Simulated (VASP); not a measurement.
# Cd14InTe16 (a cell with a defect) in VASP: settings compared, part 2 of 2

VASP 6.6.1.

## (3) Single point, HSE06, collinear spin, ferromagnetic start

Contents of POSCAR:

```
Cd14InTe16                              
1.0
    6.6222820000      6.6222820000      6.6222820000
   -6.6222820000     -6.6222820000      6.6222820000
    6.6222820000     -6.6222820000     -6.6222820000
  Cd              In              Te            
    14     1    16
Direct
     0.2541342188170459    0.0121987616217484    0.7502544691399237
     0.9986177433676918    0.5032271631847449    0.5080586566376580
     0.2525337994958574    0.2518056989871158    0.5156360184830651
     0.5113971698285799    0.9918437968547715    0.4981000217069164
     0.4958030617741661    0.7477699426025330    0.7499301157632411
     0.0054922334511597    0.0162875820343340    0.0097572941483817
     0.0039814198969364    0.7541573412588901    0.2517889401702076
     0.2349083059897018    0.4850636716624599    0.2391821256485535
     0.5027871620965143    0.2530160716900525    0.2488381632670964
     0.7459035036787813    0.9960174998481026    0.2608459110496796
     0.7460429498214941    0.7567423107973065    0.4900634472529574
     0.2409007457798853    0.7457241809978464    0.9924816154417641
     0.4867452211031529    0.4862129849628589    0.9846756404845594
     0.7634039568961473    0.2442531456763897    0.0018944422717616
     0.7596049332165469    0.5036364297781236    0.7498399660649259
     0.2271082033356377    0.2480061625428772    0.7499979916561096
     0.5017232209842351    0.0002029052158475    0.7502105826580564
     0.2471532727443716    0.4972622287448382    0.4989918676321221
     0.5035253967465262    0.2501228436784736    0.5034625216139316
     0.7729254233446207    0.0209110720139237    0.5229475681181242
     0.7518926673485106    0.7516284672834189    0.7495309108520448
     0.9979333931982868    0.4827282090888278    0.7505001750612033
     0.2500705811503965    0.0015990987730970    0.9998619282070521
     0.2512813874872433    0.7481758439913860    0.2492522631669351
     0.4966743317702133    0.4999129106673695    0.2464103066571732
     0.7522775205733676    0.2493278366251723    0.2509197867649902
     0.0006919161011838    0.0035989459579325    0.2542003459062563
     0.0003470081411211    0.7518464395937178    0.5003764270402269
     0.4982650824174875    0.7483711137933855    0.0009645540963857
     0.7500596017139299    0.4967864014929470    0.9966089464719537
     0.0000227577292072    0.2479037785795022    0.9770942365667397
```

Contents of INCAR.step1:

```
  PREC = Normal
  ENCUT = 400
  EDIFF = 1E-5
  ISMEAR = 0
  SIGMA = 0.01
  LREAL = Auto
  LASPH = T
  NELM = 150
  ALGO = Normal
  ISIF = 2
  LWAVE = T
  ISPIN = 2
  MAGMOM = 0 0 0 0 0 0 0 0 0 0 0 0 0 0 0 0.5 0 0 0 0.5 0 0.5 0 0 0 0 0 0 0 0 0.5
  LORBIT = 11
  NBANDS = 164
  AMIX = 0.2
  BMIX = 1E-4
  AMIX_MAG = 0.8
  BMIX_MAG = 1E-4
  ICORELEVEL = 1
  NELECT = 278.0
  GGA = PE
  LUSENCCL = F
```

Contents of INCAR.step2:

```
  PREC = Normal
  ENCUT = 400
  EDIFF = 1E-6
  ISMEAR = 0
  SIGMA = 0.01
  LREAL = Auto
  LASPH = T
  NELM = 150
  ALGO = Normal
  ISIF = 2
  LWAVE = F
  LCHARG = F
  ISPIN = 2
  MAGMOM = 0 0 0 0 0 0 0 0 0 0 0 0 0 0 0 0.5 0 0 0 0.5 0 0.5 0 0 0 0 0 0 0 0 0.5
  LORBIT = 11
  GGA = PE
  LHFCALC = T
  HFSCREEN = 0.2
  PRECFOCK = Fast
  NBANDS = 164
  AMIX = 0.2
  BMIX = 1E-4
  AMIX_MAG = 0.8
  BMIX_MAG = 1E-4
  ICORELEVEL = 1
  NELECT = 278.0
  ISTART = 1
  LUSENCCL = F
```

Contents of KPOINTS:

```
Automatic mesh
0
Gamma
  1 1 1
```

Potentials or basis: VASP PAW PBE potentials, release 64 (Cd, In_d, Te).

The run is started by

```
$ cat potpaw_PBE.64/Cd/POTCAR potpaw_PBE.64/In_d/POTCAR potpaw_PBE.64/Te/POTCAR > POTCAR
$ cp INCAR.step1 INCAR
$ mpirun -np 1 vasp_gam > vasp.out
$ cp INCAR.step2 INCAR
$ mpirun -np 1 vasp_gam > vasp.out
```

OUTCAR:

```text
PREC = Normal
   ENCUT = 400
   EDIFF = 1E-6
   ISMEAR = 0
   LREAL = Auto
   LASPH = T
   NELM = 150
   ISIF = 2
   ISPIN = 2
   LORBIT = 11
   GGA = PE
   LHFCALC = T
   HFSCREEN = 0.2
   PRECFOCK = Fast
   AMIX = 0.2
   AMIX_MAG = 0.8
   NELECT = 278.0
   ISTART = 1

 ion  position               nearest neighbor table
   1  0.254  0.012  0.750-  16 2.82  17 2.89  23 2.92  28 2.92
   2  0.999  0.503  0.508-  22 2.87  28 2.88  26 2.90  18 2.91
   3  0.253  0.252  0.516-  16 2.81  18 2.90  27 2.91  19 2.93
   4  0.511  0.992  0.498-  20 2.81  24 2.88  17 2.90  19 2.97
   5  0.496  0.748  0.750-  29 2.87  18 2.87  17 2.87  21 2.92
   6  0.005  0.016  0.010-  31 2.82  27 2.87  23 2.90  21 2.98
   7  0.004  0.754  0.252-  27 2.86  24 2.87  28 2.87  30 2.93
   8  0.235  0.485  0.239-  31 2.82  18 2.89  24 2.92  25 2.92
   9  0.503  0.253  0.249-  25 2.87  26 2.87  23 2.88  19 2.93
  10  0.746  0.996  0.261-  20 2.82  29 2.89  27 2.92  26 2.92
  11  0.746  0.757  0.490-  20 2.82  25 2.87  28 2.90  21 2.98
  12  0.241  0.746  0.992-  22 2.87  23 2.87  24 2.90  29 2.91
  13  0.487  0.486  0.985-  16 2.81  29 2.90  25 2.91  30 2.94
  14  0.763  0.244  0.002-  31 2.81  26 2.88  17 2.90  30 2.97
  15  0.760  0.504  0.750-  22 2.82  21 2.88  19 2.89  30 2.89
  16  0.227  0.248  0.750-   3 2.81  13 2.81   1 2.82
  17  0.502  0.000  0.750-   5 2.87   1 2.89  14 2.90   4 2.90
  18  0.247  0.497  0.499-   5 2.87   8 2.89   3 2.90   2 2.91
  19  0.504  0.250  0.503-  15 2.89   9 2.93   3 2.93   4 2.97
  20  0.773  0.021  0.523-   4 2.81  11 2.82  10 2.82
  21  0.752  0.752  0.750-  15 2.88   5 2.92  11 2.98   6 2.98
  22  0.998  0.483  0.751-  15 2.82  12 2.87   2 2.87
  23  0.250  0.002  1.000-  12 2.87   9 2.88   6 2.90   1 2.92
  24  0.251  0.748  0.249-   7 2.87   4 2.88  12 2.90   8 2.92
  25  0.497  0.500  0.246-   9 2.87  11 2.87  13 2.91   8 2.92
  26  0.752  0.249  0.251-   9 2.87  14 2.88   2 2.90  10 2.92
  27  0.001  0.004  0.254-   7 2.86   6 2.87   3 2.91  10 2.92
  28  0.000  0.752  0.500-   7 2.87   2 2.88  11 2.90   1 2.92
  29  0.498  0.748  0.001-   5 2.87  10 2.89  13 2.90  12 2.91
  30  0.750  0.497  0.997-  15 2.89   7 2.93  13 2.94  14 2.97
[... 472 lines left out ...]
 spin component 2

 k-point     1 :       0.0000    0.0000    0.0000
  band No.  band energies     occupation
      1     -14.9769      1.00000
      2     -14.9767      1.00000
      3     -14.9597      1.00000
      4     -14.8921      1.00000
      5     -14.8882      1.00000
      6     -10.5044      1.00000
[... 143 lines left out ...]
    150       5.0946      0.00000
    151       5.1151      0.00000
 [bands above 151 left out]

------------------------ aborting loop because EDIFF is reached ----------------------------------------

  FORCE on cell =-STRESS in cart. coord.  units (eV):
  Direction    XX          YY          ZZ          XY          YZ          ZX
  --------------------------------------------------------------------------------------
  -------------------------------------------------------------------------------------
  Total       -5.4377574     -5.4136632     -5.6146644      0.1075213      0.0923219      0.0615144
  in kB       -7.4997607     -7.4665300     -7.7437510      0.1482935      0.1273305      0.0848408
  external PRESSURE =      -7.5700139 kB  Pullay stress =       0.0000000 kB

 VOLUME and BASIS-vectors are now :
 -----------------------------------------------------------------------------
  energy-cutoff  :      400.00
  volume of cell :     1161.67
      direct lattice vectors                 reciprocal lattice vectors
     6.622282000  6.622282000  6.622282000     0.075502674  0.000000000  0.075502674
    -6.622282000 -6.622282000  6.622282000     0.000000000 -0.075502674  0.075502674
     6.622282000 -6.622282000 -6.622282000     0.075502674 -0.075502674  0.000000000

 POSITION                                       TOTAL-FORCE (eV/Angst)
 -----------------------------------------------------------------------------------
      6.57056     -3.36623     -3.20466        -0.044333     -0.036000      0.016774
      6.64512     -0.08389      6.58113         0.005347      0.004757     -0.008802
      3.41951     -3.40987     -0.07481         0.009963     -0.065878     -0.069614
      0.11691     -6.48021      6.65633         0.064812      0.037234      0.027061
      3.29765     -6.63484      3.26904         0.005241     -0.004659      0.001731
     -0.00687     -0.13611      0.07962        -0.016081     -0.049944      0.044681
[... 23 lines left out ...]
      8.27707     -4.92258      1.65714        -0.092156      0.017453      0.140643
      4.82906     -8.11213     -4.82875         0.165438     -0.144873     -0.162756
 -----------------------------------------------------------------------------------
    total drift:                               -0.006705      0.012273     -0.035055

  FREE ENERGIE OF THE ION-ELECTRON SYSTEM (eV)
  ---------------------------------------------------
  free  energy   TOTEN  =       -92.6719327348 eV

  energy  without entropy=      -92.6719327348  energy(sigma->0) =      -92.67193273

 total charge

# of ion       s       p       d       tot
------------------------------------------
    1        0.429   0.271   9.575  10.275
    2        0.427   0.272   9.575  10.274
    3        0.431   0.271   9.575  10.277
    4        0.433   0.270   9.575  10.278
    5        0.427   0.275   9.575  10.277
    6        0.432   0.270   9.575  10.276
[... 23 lines left out ...]
   30        1.309   2.197   0.015   3.521
   31        1.324   2.175   0.017   3.517
--------------------------------------------------
tot         27.820  39.624 144.197 211.641

 magnetization (x)

# of ion       s       p       d       tot
------------------------------------------
    1       -0.000  -0.000   0.000   0.000
    2        0.000   0.000  -0.000  -0.000
    3       -0.000  -0.000   0.000   0.000
    4        0.000   0.000   0.000   0.000
    5        0.000   0.000   0.000   0.000
    6       -0.000  -0.000  -0.000  -0.000
[... 23 lines left out ...]
   30        0.000   0.000   0.000   0.000
   31       -0.000   0.000   0.000   0.000
--------------------------------------------------
tot         -0.000   0.000   0.000   0.000
```

Run time: 39 min. Hardware: 1 × NVIDIA H100 80GB with 1 thread of AMD EPYC 7R13 (Zen 3), shared host; peak memory 1.5 GiB.

What came out:

| Property | Result |
| --- | --- |
| Free energy | -92.6719 eV |
| Largest force | 0.321 eV/Å |
| Band gap on the k mesh | 1.31 eV, direct |
| Net moment | 0.00 μB per cell |
| Valence electrons inside the program's atomic spheres | Cd 10.28, 10.27; In 11.34; Te 3.52, 3.54, 3.50 |

Forces in eV/Å, atoms in the order of the input:
```
Cd  -0.044 -0.036  0.017
Cd   0.005  0.005 -0.009
Cd   0.010 -0.066 -0.070
Cd   0.065  0.037  0.027
Cd   0.005 -0.005  0.002
Cd  -0.016 -0.050  0.045
Cd   0.005  0.009  0.014
Cd  -0.038  0.040 -0.005
Cd  -0.018  0.019 -0.001
Cd   0.038 -0.041 -0.009
Cd  -0.051 -0.025  0.050
Cd   0.005  0.003 -0.008
Cd  -0.065  0.009 -0.070
Cd   0.043  0.061  0.033
In   0.014 -0.003  0.023
Te   0.154  0.148  0.192
Te   0.012  0.021 -0.033
Te   0.038 -0.048 -0.004
Te   0.020 -0.082  0.137
Te  -0.146  0.164 -0.159
Te   0.099  0.075 -0.140
Te  -0.235 -0.216  0.030
Te   0.042 -0.015  0.001
Te  -0.039 -0.035 -0.013
Te   0.063  0.046 -0.001
Te  -0.028 -0.031 -0.017
Te   0.028  0.070  0.001
Te   0.004  0.037 -0.004
Te  -0.043  0.034 -0.005
Te  -0.092  0.017  0.141
Te   0.165 -0.145 -0.163
```

Levels at points of the mesh, in eV from the valence-band top:
Spin up:
| k point | band 135 | band 136 | band 137 | band 138 | band 139 | band 140 | band 141 | band 142 | band 143 | band 144 |
| --- | --- | --- | --- | --- | --- | --- | --- | --- | --- | --- |
| (0.00, 0.00, 0.00) | -0.59 | -0.54 | -0.08 | -0.03 | 0.00 | 1.31 | 2.62 | 3.17 | 3.20 | 3.23 |
Spin down:
```csv
k point,band 136,band 137,band 138,band 139,band 140,band 141,band 142,band 143
"(0.00, 0.00, 0.00)",-0.54,-0.08,-0.03,0.00,1.31,2.62,3.17,3.20
```

Core levels (eV, on the scale of the bands):
| atom | levels |
| --- | --- |
| 1 Cd | 1s -26513.4, 2s -3930.6, 2p -3525.8, 3s -727.5, 3p -594.8, 3d -387.3, 4s -99.9, 4p -61.0 |
| 2 Cd | 1s -26513.5, 2s -3930.6, 2p -3525.9, 3s -727.6, 3p -594.9, 3d -387.3, 4s -100.0, 4p -61.1 |
| 3 Cd | 1s -26513.4, 2s -3930.6, 2p -3525.8, 3s -727.6, 3p -594.9, 3d -387.3, 4s -99.9, 4p -61.0 |
| 4 Cd | 1s -26513.4, 2s -3930.6, 2p -3525.9, 3s -727.6, 3p -594.9, 3d -387.3, 4s -99.9, 4p -61.0 |
| 5 Cd | 1s -26513.6, 2s -3930.7, 2p -3526.0, 3s -727.7, 3p -595.0, 3d -387.4, 4s -100.1, 4p -61.1 |
| 6 Cd | 1s -26513.4, 2s -3930.6, 2p -3525.8, 3s -727.6, 3p -594.9, 3d -387.3, 4s -99.9, 4p -61.0 |

Caveat: the cell is charged against a uniform background, so pressure and absolute levels hang on convention; the PAW data sets were made with another functional, which shifts forces and pressure a little; spin-orbit coupling is left out, which moves the levels of the heavy elements.
